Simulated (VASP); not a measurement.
# NaCd4As4 in VASP: a series of runs

Aim: see how the results for NaCd4As4 move with the level of theory and the settings. Levels: RPBE, RPBE+D3, RPBE+D3(BJ), RPBE+D4. Tasks: relaxation of the atoms.

Everything below comes from runs of VASP 6.6.1. Logs are shortened: lines on timing, memory, paths and dates and some standing lists are left out, and cuts for length are marked.

### Step 1. The structure

The cell holds a slab with vacuum, 9 atoms: a = 4.455 Å, b = 4.455 Å, c = 26.227 Å, α = 90.00°, β = 90.00°, γ = 120.00°.

### Step 2. Relaxation of the atoms, RPBE

Contents of INCAR:

```
SYSTEM = NaCd4As4
  PREC = Accurate
  ENCUT = 520
  EDIFF = 1E-7
  ISMEAR = -1
  SIGMA = 0.05
  LREAL = .False.
  LASPH = .True.
  NELM = 60
  ALGO = Normal
  ISIF = 2
  LWAVE = .False.
  LCHARG = .False.
  LDIPOL = .True.
  IDIPOL = 3
  DIPOL = 0.5 0.5 0.500
  GGA = RP
  IBRION = 2
  NSW = 40
  EDIFFG = -0.01
```

Contents of KPOINTS:

```
Automatic mesh
0
Gamma
  5 5 1
  0 0 0
```

Contents of POSCAR:

```
NaCd4As4
1.0
    4.4545970712      0.0000000000      0.0000000000
   -2.2272985356      3.8577942273      0.0000000000
    0.0000000000      0.0000000000     26.2270000000
As Cd Na
4 4 1
Selective dynamics
Direct
    0.6666666667      0.3333333333      0.2859648454  F F F
    0.3333333333      0.6666666667      0.4308281187  F F F
    0.6666666667      0.3333333333      0.5691718813  T T T
    0.3333333333      0.6666666667      0.7140351546  T T T
    0.3333333333      0.6666666667      0.3299533504  F F F
    0.6666666667      0.3333333333      0.4088381469  F F F
    0.3333333333      0.6666666667      0.5911618531  T T T
    0.6666666667      0.3333333333      0.6700466496  T T T
    0.0000000000      0.0000000000      0.5000000000  T T T
```

Potentials or basis: VASP PAW PBE potentials, release 64 (As, Cd, Na_pv).

Command:

```bash
cat potpaw_PBE.64/As/POTCAR potpaw_PBE.64/Cd/POTCAR potpaw_PBE.64/Na_pv/POTCAR > POTCAR
mpirun -np 1 vasp_std > vasp.out
```

OUTCAR:

```text
SYSTEM = NaCd4As4
   PREC = Accurate
   ENCUT = 520
   EDIFF = 1E-7
   ISMEAR = -1
   LREAL = .False.
   LASPH = .True.
   NELM = 60
   ISIF = 2
   GGA = RP
   IBRION = 2
   NSW = 40
   EDIFFG = -0.01

 ion  position               nearest neighbor table
   1  0.667  0.333  0.286-   5 2.82   5 2.82   5 2.82   6 3.22
   2  0.333  0.667  0.431-   6 2.64   6 2.64   6 2.64   5 2.65
   3  0.667  0.333  0.569-   7 2.64   7 2.64   7 2.64   8 2.65
   4  0.333  0.667  0.714-   8 2.82   8 2.82   8 2.82   7 3.22
   5  0.333  0.667  0.330-   2 2.65   1 2.82   1 2.82   1 2.82   6 3.30   6 3.30   6 3.30
   6  0.667  0.333  0.409-   2 2.64   2 2.64   2 2.64   1 3.22   5 3.30   5 3.30   5 3.30
   7  0.333  0.667  0.591-   3 2.64   3 2.64   3 2.64   4 3.22   8 3.30   8 3.30   8 3.30
   8  0.667  0.333  0.670-   3 2.65   4 2.82   4 2.82   4 2.82   7 3.30   7 3.30   7 3.30
   9  0.000  0.000  0.500-

  LATTYP: Found a hexagonal cell.
 ALAT       =     4.4545970712
 C/A-ratio  =     5.8876256552

  Lattice vectors:

 A1 = (   4.4545970712,   0.0000000000,   0.0000000000)
 A2 = (  -2.2272985356,   3.8577942273,   0.0000000000)
 A3 = (   0.0000000000,   0.0000000000,  26.2270000000)

Analysis of symmetry for initial positions (statically):
=====================================================================
 Subroutine PRICEL returns:
 Original cell was already a primitive cell.

 Routine SETGRP: Setting up the symmetry group for a
 hexagonal supercell.

 Subroutine GETGRP returns: Found 12 space group operations
 (whereof 12 operations were pure point group operations)
 out of a pool of 24 trial point group operations.

The static configuration has the point symmetry D_3d.

Analysis of symmetry for dynamics (positions and initial velocities):
=====================================================================
 Subroutine PRICEL returns:
 Original cell was already a primitive cell.

 Routine SETGRP: Setting up the symmetry group for a
 hexagonal supercell.

 Subroutine GETGRP returns: Found 12 space group operations
 (whereof 12 operations were pure point group operations)
 out of a pool of 24 trial point group operations.

The dynamic configuration has the point symmetry D_3d.

Analysis of constrained symmetry for selective dynamics:
=====================================================================
 Subroutine PRICEL returns:
 Original cell was already a primitive cell.

 Routine SETGRP: Setting up the symmetry group for a
 hexagonal supercell.

 Subroutine GETGRP returns: Found  6 space group operations
 (whereof  6 operations were pure point group operations)
 out of a pool of 24 trial point group operations.

The constrained configuration has the point symmetry C_3v.

 Subroutine INISYM returns: Found  6 space group operations
 (whereof  6 operations are pure point group operations),
 and found     1 'primitive' translations

----------------------------------------------------------------------------------------

                                     Primitive cell

  volume of cell :     450.7089

  direct lattice vectors                    reciprocal lattice vectors
     4.454597071  0.000000000  0.000000000     0.224487195  0.129607742  0.000000000
    -2.227298536  3.857794227  0.000000000     0.000000000  0.259215485  0.000000000
     0.000000000  0.000000000 26.227000000     0.000000000  0.000000000  0.038128646

  length of vectors
     4.454597071  4.454597071 26.227000000     0.259215485  0.259215485  0.038128646

  position of ions in fractional coordinates (direct lattice)
     0.666666667  0.333333333  0.285964845
     0.333333333  0.666666667  0.430828119
     0.666666667  0.333333333  0.569171881
     0.333333333  0.666666667  0.714035155
     0.333333333  0.666666667  0.329953350
     0.666666667  0.333333333  0.408838147
     0.333333333  0.666666667  0.591161853
     0.666666667  0.333333333  0.670046650
     0.000000000  0.000000000  0.500000000

  ion indices of the primitive-cell ions
   primitive index   ion index
                 1           1
                 2           2
                 3           3
                 4           4
                 5           5
                 6           6
                 7           7
                 8           8
                 9           9

----------------------------------------------------------------------------------------

 KPOINTS: Automatic mesh

Automatic generation of k-mesh.
 Grid dimensions read from file:
 generate k-points for:    5    5    1

 Generating k-lattice:

  Cartesian coordinates                     Fractional coordinates (reciprocal lattice)
     0.044897439  0.025921548  0.000000000     0.200000000  0.000000000  0.000000000
     0.000000000  0.051843097  0.000000000     0.000000000  0.200000000  0.000000000
     0.000000000  0.000000000  0.038128646     0.000000000  0.000000000  1.000000000

  Length of vectors
     0.051843097  0.051843097  0.038128646

  Shift w.r.t. Gamma in fractional coordinates (k-lattice)
     0.000000000  0.000000000  0.000000000

 Subroutine IBZKPT returns following result:
 ===========================================

 Found      5 irreducible k-points:

 Following reciprocal coordinates:
            Coordinates               Weight
  0.000000  0.000000  0.000000      1.000000
  0.200000  0.000000  0.000000      6.000000
  0.400000  0.000000  0.000000      6.000000
  0.200000  0.200000  0.000000      6.000000
  0.400000  0.200000  0.000000      6.000000
   k-points           NKPTS =      5   k-points in BZ     NKDIM =      5   number of bands    NBANDS=     45
   number of dos      NEDOS =    301   number of ions     NIONS =      9
   total plane-waves  NPLWV = 254016
   dimension x,y,z NGX =    36 NGY =   36 NGZ =  196
   dimension x,y,z NGXF=    72 NGYF=   72 NGZF=  392
   ions per type =               4   4   1
   NGX,Y,Z   is equivalent  to a cutoff of  13.44, 13.44, 12.42 a.u.
   NGXF,Y,Z  is equivalent  to a cutoff of  26.87, 26.87, 24.85 a.u.
 SYSTEM =  NaCd4As4
   PREC   = accura    normal or accurate (medium, high low for compatibility)
   ISTART =      0    job   : 0-new  1-cont  2-samecut
   ICHARG =      2    charge: 1-file 2-atom 10-const
   ISPIN  =      1    spin polarized calculation?
   LNONCOLLINEAR =      F non collinear calculations
   LSORBIT =      F    spin-orbit coupling
   LASPH  =      T    aspherical Exc in radial PAW
   ENCUT  =  520.0 eV  38.22 Ry    6.18 a.u.   8.28  8.28 48.76*2*pi/ulx,y,z
   NELM   =     60;   NELMIN=  2; NELMDL= -5     # of ELM steps
   EDIFF  = 0.1E-06   stopping-criterion for ELM
   LREAL  =      F    real-space projection
   EDIFFG = -.1E-01   stopping-criterion for IOM
   NSW    =     40    number of steps for IOM
   IBRION =      2    ionic relax: 0-MD 1-quasi-New 2-CG
   NFREE  =      1    steps in history (QN), initial steepest desc. (CG)
   ISIF   =      2    stress and relaxation
   ISYM   =      2    0-nonsym 1-usesym 2-fastsym
   POTIM  = 0.5000    time-step for ionic-motion
   TEBEG  =    0.0;   TEEND  =   0.0 temperature during run
   PSTRESS=    0.0 pullay stress
   NELECT =      75.0000    total number of electrons
   NUPDOWN=      -1.0000    fix difference up-down
   EMIN   =  10.00;   EMAX   =-10.00  energy-range for DOS
   EFERMI =   0.00;   METHOD = LEGACY
   ISMEAR =    -1;   SIGMA  =   0.05  broadening in eV -4-tet -1-fermi 0-gaus
   EFERMI_NEDOS =   21; number of points for ismear=-14 and -15
   IALGO  =     38    algorithm
   IMIX   =      4    mixing-type and parameters
     AMIX     =   0.40;   BMIX     =  1.00
     AMIX_MAG =   1.60;   BMIX_MAG =  1.00
  volume/ion in A,a.u.               =      50.08       337.95
  Fermi-wavevector in a.u.,A,eV,Ry     =   0.900457  1.701618 11.031926  0.810824
  Thomas-Fermi vector in A             =   2.023418
   LORBIT       =      0    0 simple, 1 ext, 2 COOP (PROOUT), +10 PAW based schemes
   GGA     = RP    functional components
   LHFCALC =     F    Hartree Fock is set to
   AEXX    =    0.0000 exact exchange contribution
   IVDW    =     0    specifies the selected vdW correction
   LEPSILON=     F    determine dielectric tensor
   LRPA    =     F    only Hartree local field effects (RPA)
 conjugate gradient relaxation of ions
 non-spin polarized calculation
  energy-cutoff  :      520.00
  volume of cell :      450.71
 maximum number of plane-waves:     12146
 NGX is ok and might be reduce to    36
   NGX = 17   NGY = 17   NGZ = 97

--------------------------------------- Ionic step        1  -------------------------------------------

 number of electron      75.0000005 magnetization

 Free energy of the ion-electron system (eV)
  ---------------------------------------------------
  ext. energy  EPLUGINS =         0.00000000
  ---------------------------------------------------
  free energy    TOTEN  =       -19.35636405 eV

  energy without entropy =      -19.26134473  energy(sigma->0) =      -19.30885439

------------------------ aborting loop because EDIFF is reached ----------------------------------------

  FORCE on cell =-STRESS in cart. coord.  units (eV):
  Direction    XX          YY          ZZ          XY          YZ          ZX
  --------------------------------------------------------------------------------------
  -------------------------------------------------------------------------------------
  Total        1.8680976      1.8680976      2.7595454      0.0000000      0.0000000      0.0000000
  in kB        6.6407029      6.6407029      9.8096165      0.0000000      0.0000000      0.0000000
  external PRESSURE =       7.6970074 kB  Pullay stress =       0.0000000 kB
[... 110 lines left out ...]
  FREE ENERGIE OF THE ION-ELECTRON SYSTEM (eV)
  ---------------------------------------------------
  free  energy   TOTEN  =       -19.5905883798 eV

  energy  without entropy=      -19.5020487565  energy(sigma->0) =      -19.54631857

 vacuum level on the upper side and lower side of the slab       (xc-potential included)        -0.099         0.024

 dipolmoment           0.000000      0.000000      0.008158 electrons x Angstroem

[... ionic steps 4 to 15 ...]

--------------------------------------- Ionic step       16  -------------------------------------------

 number of electron      75.0000004 magnetization

------------------------ aborting loop because EDIFF is reached ----------------------------------------
[... 81 lines left out ...]
--------------------------------------- Ionic step       18  -------------------------------------------

 number of electron      75.0000000 magnetization

 dipolmoment           0.000000      0.000000     -0.011458 electrons x Angstroem

 Free energy of the ion-electron system (eV)
  ---------------------------------------------------
  ext. energy  EPLUGINS =         0.00000000
  ---------------------------------------------------
  free energy    TOTEN  =       -19.70191015 eV

  energy without entropy =      -19.61591657  energy(sigma->0) =      -19.65891336

 E-fermi :  -1.7049     XC(G=0):  -5.2308

 val. band max:       -1.7319075590   @ k =   0.2000   0.2000   0.0000
 cond. band min:      -1.7007831870   @ k =   0.2000   0.2000   0.0000
 fundamental gap:      0.0311243720
 Fermi energy:        -1.7048538698

 k-point     1 :       0.0000    0.0000    0.0000
  band No.  band energies     occupation
      1     -25.5112      2.00000
      2     -25.5046      2.00000
      3     -25.5046      2.00000
      4     -12.6309      2.00000
      5     -12.1434      2.00000
      6     -11.8882      2.00000
[... 37 lines left out ...]
     44       2.9946      0.00000
     45       3.1737      0.00000

 k-point     2 :       0.2000    0.0000    0.0000
  band No.  band energies     occupation
      1     -25.5109      2.00000
      2     -25.5061      2.00000
      3     -25.5049      2.00000
      4     -12.5088      2.00000
      5     -12.0210      2.00000
      6     -11.8155      2.00000
[... 37 lines left out ...]
     44       2.3153      0.00000
     45       2.7308      0.00000

 k-point     3 :       0.4000    0.0000    0.0000
  band No.  band energies     occupation
      1     -25.5104      2.00000
      2     -25.5085      2.00000
      3     -25.5055      2.00000
      4     -12.3192      2.00000
      5     -11.8363      2.00000
      6     -11.7061      2.00000
[... 37 lines left out ...]
     44       1.8195      0.00000
     45       2.4213      0.00000

 k-point     4 :       0.2000    0.2000    0.0000
  band No.  band energies     occupation
      1     -25.5105      2.00000
      2     -25.5076      2.00000
      3     -25.5058      2.00000
      4     -12.3545      2.00000
      5     -11.8703      2.00000
      6     -11.7254      2.00000
[... 37 lines left out ...]
     44       2.6891      0.00000
     45       2.9883      0.00000

 k-point     5 :       0.4000    0.2000    0.0000
  band No.  band energies     occupation
      1     -25.5103      2.00000
      2     -25.5084      2.00000
      3     -25.5065      2.00000
      4     -12.2649      2.00000
      5     -11.7867      2.00000
      6     -11.6721      2.00000
[... 37 lines left out ...]
     44       2.4877      0.00000
     45       2.7176      0.00000

------------------------ aborting loop because EDIFF is reached ----------------------------------------

 vacuum level on the upper side and lower side of the slab       (xc-potential included)        -0.160        -0.013

  FORCE on cell =-STRESS in cart. coord.  units (eV):
  Direction    XX          YY          ZZ          XY          YZ          ZX
  --------------------------------------------------------------------------------------
  -------------------------------------------------------------------------------------
  Total        1.0165613      1.0165613      0.8558922      0.0000000      0.0000000      0.0000000
  in kB        3.6136663      3.6136663      3.0425206      0.0000000      0.0000000      0.0000000
  external PRESSURE =       3.4232844 kB  Pullay stress =       0.0000000 kB
[... 24 lines left out ...]
  FREE ENERGIE OF THE ION-ELECTRON SYSTEM (eV)
  ---------------------------------------------------
  free  energy   TOTEN  =       -19.7019101501 eV

  energy  without entropy=      -19.6159165748  energy(sigma->0) =      -19.65891336

 reached required accuracy - stopping structural energy minimisation

 vacuum level on the upper side and lower side of the slab         3.507         3.653
```

Wall time 28 min (1 thread of Intel Xeon 6975P-C (Granite Rapids), shared host); peak memory 0.66 GiB.

Results:

```yaml
Free_energy: -19.7019 eV
Energy_gained_by_relaxing: 38.4 meV/atom
Ionic_steps: 18
Band_gap_on_the_k_mesh: none (metal or under the smearing width)
```

Step by step:
```
step  energy change (eV)  largest force (eV/Å)  pressure (GPa)
   1              0.0000                1.0003            0.77
   2             -0.0971                1.0000            0.67
   3             -0.2342                0.9982            0.55
   4             -0.2553                1.0011            0.55
   5             -0.2567                1.0027            0.55
   6             -0.2749                0.9993            0.63
   7             -0.2849                0.9952            0.75
   8             -0.2908                0.9918            0.76
   9             -0.2974                0.9832            0.81
  10             -0.3007                0.9814            0.79
  11             -0.3094                0.9769            0.74
  12             -0.3219                0.9699            0.65
  13             -0.3301                0.9624            0.49
  14             -0.3367                0.9634            0.46
  15             -0.3405                0.9659            0.43
  16             -0.3452                0.9669            0.34
  17             -0.3453                0.9671            0.33
  18             -0.3455                0.9661            0.34
```

Final structure:
```cif
data_structure
_symmetry_space_group_name_H-M 'P 1'
_symmetry_Int_Tables_number 1
_cell_length_a 4.4546
_cell_length_b 4.4546
_cell_length_c 26.2270
_cell_angle_alpha 90.000
_cell_angle_beta 90.000
_cell_angle_gamma 120.000
_cell_volume 450.71
loop_
_atom_site_label
_atom_site_type_symbol
_atom_site_fract_x
_atom_site_fract_y
_atom_site_fract_z
_atom_site_occupancy
As1 As 0.66667 0.33333 0.28596 1
As2 As 0.33333 0.66667 0.43083 1
As3 As 0.66667 0.33333 0.58069 1
As4 As 0.33333 0.66667 0.72499 1
Cd1 Cd 0.33333 0.66667 0.32995 1
Cd2 Cd 0.66667 0.33333 0.40884 1
Cd3 Cd 0.33333 0.66667 0.61750 1
Cd4 Cd 0.66667 0.33333 0.69638 1
Na1 Na 0.00000 0.00000 0.51035 1
```

Caveat: the PAW data sets were made with another functional, which shifts forces and pressure a little.

### Step 3. Relaxation of the atoms, RPBE+D3

Edit INCAR of step 2 so:

```diff
@@ -17,2 +17,3 @@
   GGA = RP
+  IVDW = 11
   IBRION = 2
```

KPOINTS is that of step 2.

POSCAR is that of step 2.

Potentials or basis: VASP PAW PBE potentials, release 64 (As, Cd, Na_pv).

Command:

```bash
cat potpaw_PBE.64/As/POTCAR potpaw_PBE.64/Cd/POTCAR potpaw_PBE.64/Na_pv/POTCAR > POTCAR
mpirun -np 1 vasp_std > vasp.out
```

It took 18 min on 1 thread of Intel Xeon 6975P-C (Granite Rapids), shared host; peak memory 0.67 GiB.

Results (log left out):

```yaml
Free_energy: -22.8749 eV
Energy_gained_by_relaxing: 29.6 meV/atom
Ionic_steps: 12
Band_gap_on_the_k_mesh: none (metal or under the smearing width)
Dispersion_energy_per_atom: -0.360 eV
```

Step by step:
| step | energy change (eV) | largest force (eV/Å) | pressure (GPa) |
| --- | --- | --- | --- |
| 1 | 0.0000 | 0.9779 | -0.01 |
| 2 | -0.0877 | 0.9782 | -0.11 |
| 3 | -0.2063 | 0.9773 | -0.24 |
| 4 | -0.2026 | 1.0033 | -0.19 |
| 5 | -0.2358 | 0.9858 | -0.25 |
| 6 | -0.2364 | 0.9839 | -0.25 |
| 7 | -0.2509 | 0.9813 | -0.18 |
| 8 | -0.2617 | 0.9775 | -0.05 |
| 9 | -0.2644 | 0.9758 | -0.03 |
| 10 | -0.2665 | 0.9724 | 0.01 |
| 11 | -0.2665 | 0.9723 | 0.01 |
| 12 | -0.2666 | 0.9718 | 0.02 |

Final structure:
```xyz
9
Lattice="4.4546 0.0000 0.0000 -2.2273 3.8578 0.0000 0.0000 0.0000 26.2270" Properties=species:S:1:pos:R:3 pbc="T T T"
As    2.2273    1.2859    7.5000
As    0.0000    2.5719   11.2993
As    2.2273    1.2859   14.7822
As    0.0000    2.5719   18.4817
Cd    0.0000    2.5719    8.6537
Cd    2.2273    1.2859   10.7226
Cd    0.0000    2.5719   15.6491
Cd    2.2273    1.2859   17.8397
Na    0.0000    0.0000   13.1314
```

Levels at points of the mesh, in eV from the Fermi level:
| k point | band 35 | band 36 | band 37 | band 38 | band 39 | band 40 | band 41 | band 42 |
| --- | --- | --- | --- | --- | --- | --- | --- | --- |
| (0.00, 0.00, 0.00) | 0.35 | 0.63 | 0.63 | 0.75 | 0.75 | 1.17 | 1.44 | 1.81 |

Caveat: the PAW data sets were made with another functional, which shifts forces and pressure a little.

[end of part 1 of 2]
